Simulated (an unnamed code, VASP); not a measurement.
# Cross-check of ZnSe (Stilleite) between VASP and the unnamed code

Wanted: the spread between two codes on one cell, functional and k mesh. The cell is taken from a series of runs on this material, whose earlier steps may have relaxed, scaled, displaced or heated it; both programs get it as it stands.

Program: the unnamed code. Level of theory: plane waves, with VASP 6.6.1 beside it; PBE. Results are calculated unless marked as measured.

## 1. The structure

Symmetry: Imm2, No. 44, orthorhombic system. Conventional cell: a = 3.932 Å, b = 4.054 Å, c = 5.829 Å, α = 90.00°, β = 90.00°, γ = 90.00°. Zn has 4 Se at 2.46 to 2.48 Å nearest. Se has 4 Zn at 2.46 to 2.48 Å nearest. Farther neighbours and most contacts between anions are not listed.

As a file:

```xyz
2
Lattice="-0.0431 2.8235 2.9146 2.8235 -0.0431 2.9146 2.7803 2.7803 0.0000" Properties=species:S:1:pos:R:3 pbc="T T T"
Zn    2.7803    2.7803    0.0147
Se    4.1705    4.1705    4.3571
```

## 2. VASP: zone-centre phonons, PBE

Second derivatives magnify differences that forces hide, and they need a tight electronic threshold.

Lines of VASP's logs that name or quote its potential files are left out.

INCAR reads:

```
SYSTEM = ZnSe
PREC = Accurate
ENCUT = 500
EDIFF = 1E-08
NELM = 120
ISMEAR = 0
SIGMA = 0.01
LREAL = .FALSE.
ALGO = Normal
GGA = PE
NBANDS = 15
LORBIT = 11
LWAVE = .FALSE.
LCHARG = .FALSE.
ISIF = 2
IBRION = 8
LASPH = .TRUE.
GGA_COMPAT = .FALSE.
EFERMI = MIDGAP
KPAR = 2
```

POSCAR reads:

```
ZnSe
1.0
   -0.0431307166      2.8234557755      2.9145745812
    2.8234557755     -0.0431307166      2.9145745812
    2.7803250589      2.7803250589      0.0000000000
Zn Se
1 1
Direct
    0.0025242154      0.0025242154      0.9974757846
    0.7474757846      0.7474757846      0.7525242154
```

KPOINTS reads:

```
Automatic mesh
0
Gamma
12 12 12
0 0 0
```

PAW data sets: Zn and Se (PBE family, release 64).

Command:

```
$ mpirun -np 2 vasp_std
```

Numbers of over 12 decimals in the logs are rounded to 6 here.

What it wrote:

```text
[banner, memory and clock lines left out]
running    2 mpi-ranks, on    1 nodes
 distrk:  each k-point on    1 cores,    2 groups
 distr:  one band on    1 cores,    1 groups

 POSCAR found type information on POSCAR ZnSe
 POSCAR found :  2 types and       2 ions
 LDA part: xc-table for (Slater+PW92), standard interpolation
 POSCAR, INCAR and KPOINTS ok, starting setup
 FFT: planning ... GRIDC
 FFT: planning ... GRID_SOFT
 FFT: planning ... GRID
 WAVECAR not read
 entering main loop
       N       E                     dE             d eps       ncg     rms          rms(c)
DAV:   1     0.858968869054E+02    0.85897E+02   -0.86620E+03  8408   0.132E+03
DAV:   2    -0.802188599299E+00   -0.86699E+02   -0.81988E+02  9332   0.254E+02
DAV:   3    -0.626641435964E+01   -0.54642E+01   -0.54413E+01 10262   0.632E+01
DAV:   4    -0.631218941281E+01   -0.45775E-01   -0.45769E-01 10136   0.624E+00
DAV:   5    -0.631241457332E+01   -0.22516E-03   -0.22516E-03 10801   0.398E-01    0.457E+00
DAV:   6    -0.604005755535E+01    0.27236E+00   -0.57163E-01 12514   0.250E+01    0.351E+00
DAV:   7    -0.602171947486E+01    0.18338E-01   -0.16092E-01  9660   0.371E+00    0.149E+00
DAV:   8    -0.602159495453E+01    0.12452E-03   -0.44968E-03 10866   0.651E-01    0.444E-01
DAV:   9    -0.602185093846E+01   -0.25598E-03   -0.10940E-03  9961   0.259E-01    0.681E-02
DAV:  10    -0.602194963246E+01   -0.98694E-04   -0.15482E-04 10578   0.981E-02    0.185E-02
DAV:  11    -0.602195359544E+01   -0.39630E-05   -0.29439E-05  9548   0.408E-02    0.519E-03
DAV:  12    -0.602195477361E+01   -0.11782E-05   -0.33038E-06 10829   0.112E-02    0.339E-03
DAV:  13    -0.602195483393E+01   -0.60314E-07   -0.56023E-07  9758   0.615E-03    0.719E-04
DAV:  14    -0.602195488203E+01   -0.48102E-07   -0.56872E-08 10782   0.315E-03    0.537E-04
DAV:  15    -0.602195487681E+01    0.52146E-08   -0.84717E-09  7693   0.173E-03
   1 F= -.60219549E+01 E0= -.60219549E+01  d E =0.000000E+00
 Linear response reoptimize wavefunctions to high precision
DAV:   1    -0.602195488406E+01   -0.72425E-08   -0.83236E-10  7672   0.358E-04
DAV:   2    -0.602195488409E+01   -0.31378E-10   -0.14058E-10  5047   0.116E-04
 Linear response DOF=           4
 Linear response progress:
  Degree of freedom:   1/  4
       N       E                     dE             d eps       ncg     rms          rms(c)
RMM:   1    -0.211626251455E+00   -0.21163E+00   -0.15614E-02 36434   0.196E+00
RMM:   2    -0.210112860643E+00    0.15134E-02   -0.21917E-03 41414   0.341E-01    0.799E-02
RMM:   3    -0.209806800271E+00    0.30606E-03   -0.30016E-05 47077   0.432E-02    0.486E-02
RMM:   4    -0.209385065059E+00    0.42174E-03   -0.19702E-05 48169   0.311E-02    0.260E-03
RMM:   5    -0.209394302758E+00   -0.92377E-05   -0.52368E-07 50576   0.460E-03    0.775E-04
RMM:   6    -0.209389627116E+00    0.46756E-05   -0.77368E-08 50967   0.144E-03    0.431E-04
RMM:   7    -0.209388869126E+00    0.75799E-06   -0.16828E-08 48701   0.663E-04    0.424E-05
RMM:   8    -0.209388872869E+00   -0.37423E-08   -0.79093E-10 52237   0.110E-04    0.250E-05
 first order change of Fermi-energy  -0.26214E-04
 force on displaced ion       1 direction 1 :  -5.284  -0.101  -0.000
 Linear response progress:
  Degree of freedom:   2/  4
       N       E                     dE             d eps       ncg     rms          rms(c)
RMM:   1    -0.211766265326E+00   -0.21177E+00   -0.16142E-02 11770   0.195E+00
RMM:   2    -0.210280424950E+00    0.14858E-02   -0.22556E-03 13358   0.339E-01    0.822E-02
RMM:   3    -0.209977075433E+00    0.30335E-03   -0.29374E-05 15099   0.434E-02    0.498E-02
RMM:   4    -0.209562108168E+00    0.41497E-03   -0.18779E-05 15403   0.305E-02    0.253E-03
RMM:   5    -0.209569542518E+00   -0.74343E-05   -0.37543E-07 15998   0.418E-03    0.102E-03
RMM:   6    -0.209568127322E+00    0.14152E-05   -0.10708E-07 15932   0.190E-03    0.379E-04
RMM:   7    -0.209566498693E+00    0.16286E-05   -0.13920E-08 15816   0.561E-04    0.105E-04
RMM:   8    -0.209566671921E+00   -0.17323E-06   -0.33409E-09 16368   0.179E-04    0.246E-05
RMM:   9    -0.209566777585E+00   -0.10566E-06   -0.44942E-10 16209   0.648E-05    0.521E-06
RMM:  10    -0.209566776864E+00    0.72057E-09   -0.75145E-11 15938   0.142E-05    0.365E-06
 first order change of Fermi-energy   0.42112E+00
 force on displaced ion       1 direction 3 :   0.000   0.000  -5.392
 Linear response progress:
  Degree of freedom:   3/  4
       N       E                     dE             d eps       ncg     rms          rms(c)
RMM:   1    -0.824572646477E-01   -0.82457E-01    0.10488E-01 63457   0.166E+00
RMM:   2    -0.819172835692E-01    0.53998E-03   -0.29734E-03 40661   0.460E-01    0.110E-01
RMM:   3    -0.821545591636E-01   -0.23728E-03   -0.13826E-04 45783   0.915E-02    0.614E-02
RMM:   4    -0.825756855481E-01   -0.42113E-03   -0.39108E-05 46076   0.445E-02    0.759E-03
RMM:   5    -0.825977765992E-01   -0.22091E-04   -0.13242E-06 46497   0.821E-03    0.419E-03
RMM:   6    -0.825885694698E-01    0.92071E-05   -0.11088E-07 46064   0.236E-03    0.139E-03
RMM:   7    -0.825870498874E-01    0.15196E-05   -0.48467E-08 45487   0.945E-04    0.204E-04
RMM:   8    -0.825892061559E-01   -0.21563E-05    0.51650E-09 46787   0.230E-04    0.534E-05
RMM:   9    -0.825890919659E-01    0.11419E-06    0.67849E-09 45218   0.125E-04    0.819E-06
RMM:  10    -0.825890471310E-01    0.44835E-07    0.11513E-08 47088   0.193E-05    0.609E-06
RMM:  11    -0.825890704358E-01   -0.23305E-07    0.88100E-09 43609   0.110E-05    0.196E-06
RMM:  12    -0.825890761368E-01   -0.57009E-08    0.10386E-08 32579   0.353E-06    0.249E-07
 first order change of Fermi-energy   0.13536E-03
 force on displaced ion       2 direction 1 :  -5.247  -0.123  -0.001
 Linear response progress:
  Degree of freedom:   4/  4
       N       E                     dE             d eps       ncg     rms          rms(c)
RMM:   1    -0.825513585586E-01   -0.82551E-01    0.10901E-01 20034   0.168E+00
RMM:   2    -0.821173458284E-01    0.43401E-03   -0.29761E-03 13305   0.452E-01    0.113E-01
RMM:   3    -0.823688300579E-01   -0.25148E-03   -0.13799E-04 14739   0.906E-02    0.630E-02
RMM:   4    -0.828055575845E-01   -0.43673E-03   -0.45694E-05 14841   0.466E-02    0.792E-03
RMM:   5    -0.828241378623E-01   -0.18580E-04   -0.17642E-06 14770   0.918E-03    0.430E-03
RMM:   6    -0.828152391957E-01    0.88987E-05   -0.18381E-07 14754   0.254E-03    0.173E-03
RMM:   7    -0.828133836205E-01    0.18556E-05   -0.56594E-08 14451   0.112E-03    0.216E-04
RMM:   8    -0.828156449995E-01   -0.22614E-05   -0.95278E-09 15154   0.271E-04    0.576E-05
RMM:   9    -0.828157452148E-01   -0.10022E-06   -0.37480E-09 14353   0.130E-04    0.163E-05
RMM:  10    -0.828155591743E-01    0.18604E-06   -0.12655E-10 15404   0.300E-05    0.908E-06
RMM:  11    -0.828156019648E-01   -0.42790E-07   -0.50777E-10 13717   0.124E-05    0.314E-06
RMM:  12    -0.828156153427E-01   -0.13378E-07   -0.36204E-10 13211   0.568E-06    0.909E-07
RMM:  13    -0.828156148738E-01    0.46896E-09    0.52029E-11  9512   0.281E-06    0.170E-07
 first order change of Fermi-energy  -0.42054E+00
 force on displaced ion       2 direction 3 :  -0.000  -0.000  -5.376
 Linear response finished
```

OUTCAR, selected parts (step 2):

```text
ion  position               nearest neighbor table
   1  0.003  0.003  0.997-   2 2.46   2 2.46   2 2.48   2 2.48
   2  0.747  0.747  0.753-   1 2.46   1 2.46   1 2.48   1 2.48

  LATTYP: Found a body centered orthorhombic cell.
 ALAT       =     3.9319734061
 B/A-ratio  =     1.0310256648
 C/A-ratio  =     1.4824996409

 Subroutine GETGRP returns: Found  4 space group operations
 (whereof  4 operations were pure point group operations)

The static configuration has the point symmetry C_2v.

 Found    280 irreducible k-points:

   k-points           NKPTS =    280   k-points in BZ     NKDIM =    280   number of bands    NBANDS=     15

   dimension x,y,z NGX =    30 NGY =   30 NGZ =   30
   dimension x,y,z NGXF=    60 NGYF=   60 NGZF=   60

   ENCUT  =  500.0 eV  36.75 Ry    6.06 a.u.   7.40  7.40  7.17*2*pi/ulx,y,z

   NELECT =      18.0000    total number of electrons

 k-points in reciprocal lattice and weights: Automatic mesh
   0.00000000  0.00000000  0.00000000       0.001
   0.08333333 -0.00000000  0.00000000       0.002
   0.16666667  0.00000000  0.00000000       0.002
   0.25000000  0.00000000  0.00000000       0.002
   0.33333333  0.00000000  0.00000000       0.002
   0.41666667  0.00000000  0.00000000       0.002
   0.50000000  0.00000000  0.00000000       0.001
   0.08333333  0.08333333  0.00000000       0.001
   0.16666667  0.08333333  0.00000000       0.002
[...]
0.25000000  0.25000000  0.50000000       0.001
  -0.25000000  0.25000000  0.50000000       0.001

 average (electrostatic) potential at core
       1 -37.2215       2 -56.1013

  Total        0.4022282      0.4022282      0.0627922      0.3421337      0.0000000      0.0000000
  in kB       13.8713052     13.8713052      2.1654603     11.7988754      0.0000000      0.0000000
  external PRESSURE =       9.9693569 kB  Pullay stress =       0.0000000 kB

  energy-cutoff  :      500.00
  volume of cell :       46.46
      direct lattice vectors                 reciprocal lattice vectors
    -0.043130717  2.823455775  2.914574581    -0.174423483  0.174423483  0.171551623
     2.823455775 -0.043130717  2.914574581     0.174423483 -0.174423483  0.171551623
     2.780325059  2.780325059  0.000000000     0.179835087  0.179835087 -0.171551623

 POSITION                                       TOTAL-FORCE (eV/Angst)
 -----------------------------------------------------------------------------------
      2.78033      2.78033      0.01471         0.000000      0.000000      0.001412
      4.17049      4.17049      4.35715         0.000000      0.000000     -0.001412
 -----------------------------------------------------------------------------------
    total drift:                                0.000002      0.000002     -0.000390

 Eigenvectors and eigenvalues of the dynamical matrix
 ----------------------------------------------------

   1 f  =    6.065666 THz    38.111703 2PiTHz  202.328839 cm-1    25.085568 meV
             X         Y         Z           dx          dy          dz
      2.780325  2.780325  0.014714    -0.000000   -0.000000    0.740089
      4.170488  4.170488  4.357148     0.000000    0.000000   -0.672509

   2 f  =    6.062136 THz    38.089524 2PiTHz  202.211093 cm-1    25.070969 meV
             X         Y         Z           dx          dy          dz
      2.780325  2.780325  0.014714     0.523280    0.523280   -0.000000
      4.170488  4.170488  4.357148    -0.475582   -0.475582    0.000000

   3 f  =    5.935848 THz    37.296032 2PiTHz  197.998573 cm-1    24.548683 meV
             X         Y         Z           dx          dy          dz
      2.780325  2.780325  0.014714    -0.524339    0.524339   -0.000000
      4.170488  4.170488  4.357148     0.474414   -0.474414    0.000000

   4 f/i=    0.003898 THz     0.024494 2PiTHz    0.130034 cm-1     0.016122 meV
             X         Y         Z           dx          dy          dz
      2.780325  2.780325  0.014714    -0.475582   -0.475582   -0.000000
      4.170488  4.170488  4.357148    -0.523280   -0.523280    0.000000

   5 f/i=    0.004434 THz     0.027859 2PiTHz    0.147898 cm-1     0.018337 meV
             X         Y         Z           dx          dy          dz
      2.780325  2.780325  0.014714     0.000000    0.000000   -0.672509
      4.170488  4.170488  4.357148    -0.000000    0.000000   -0.740089

   6 f/i=    0.017049 THz     0.107122 2PiTHz    0.568696 cm-1     0.070509 meV
             X         Y         Z           dx          dy          dz
      2.780325  2.780325  0.014714    -0.474414    0.474414   -0.000000
      4.170488  4.170488  4.357148    -0.524339    0.524339    0.000000

 ELASTIC MODULI CONTR FROM IONIC RELAXATION (kBar)
 Direction    XX          YY          ZZ          XY          YZ          ZX
 --------------------------------------------------------------------------------
 XX          -1.4227     -1.4227     -1.8353    -15.3570      0.0000      0.0000
 YY          -1.4227     -1.4227     -1.8353    -15.3570      0.0000      0.0000
 ZZ          -1.8353     -1.8353     -2.3676    -19.8107      0.0000      0.0000
 XY         -15.3570    -15.3570    -19.8107   -165.7623      0.0000      0.0000
 YZ           0.0000      0.0000      0.0000      0.0000   -158.6259    -21.2843
 ZX           0.0000      0.0000      0.0000      0.0000    -21.2843   -154.3387
 --------------------------------------------------------------------------------
```

The gap is read on the k-mesh alone, so it is an upper bound where the band edges lie off the mesh. Energies printed during the response cycles are not total energies of the cell.

(Continued in part 2 of 2.)

[Lines on the potential files, build, host, timing and source positions are cut from VASP's logs without a mark.]

[Logs are printed without paths, hosts, clocks, repeated set-up lines and the standing remarks that a program may print on its own settings, such as how far it seeks lower states.]

[Hosts, paths, dates, database ids (printed as entryN), source tags and the programs' standing remarks are cut or masked in the printed files.]

[VASP runs that did not converge can be left out without a line of their own.]
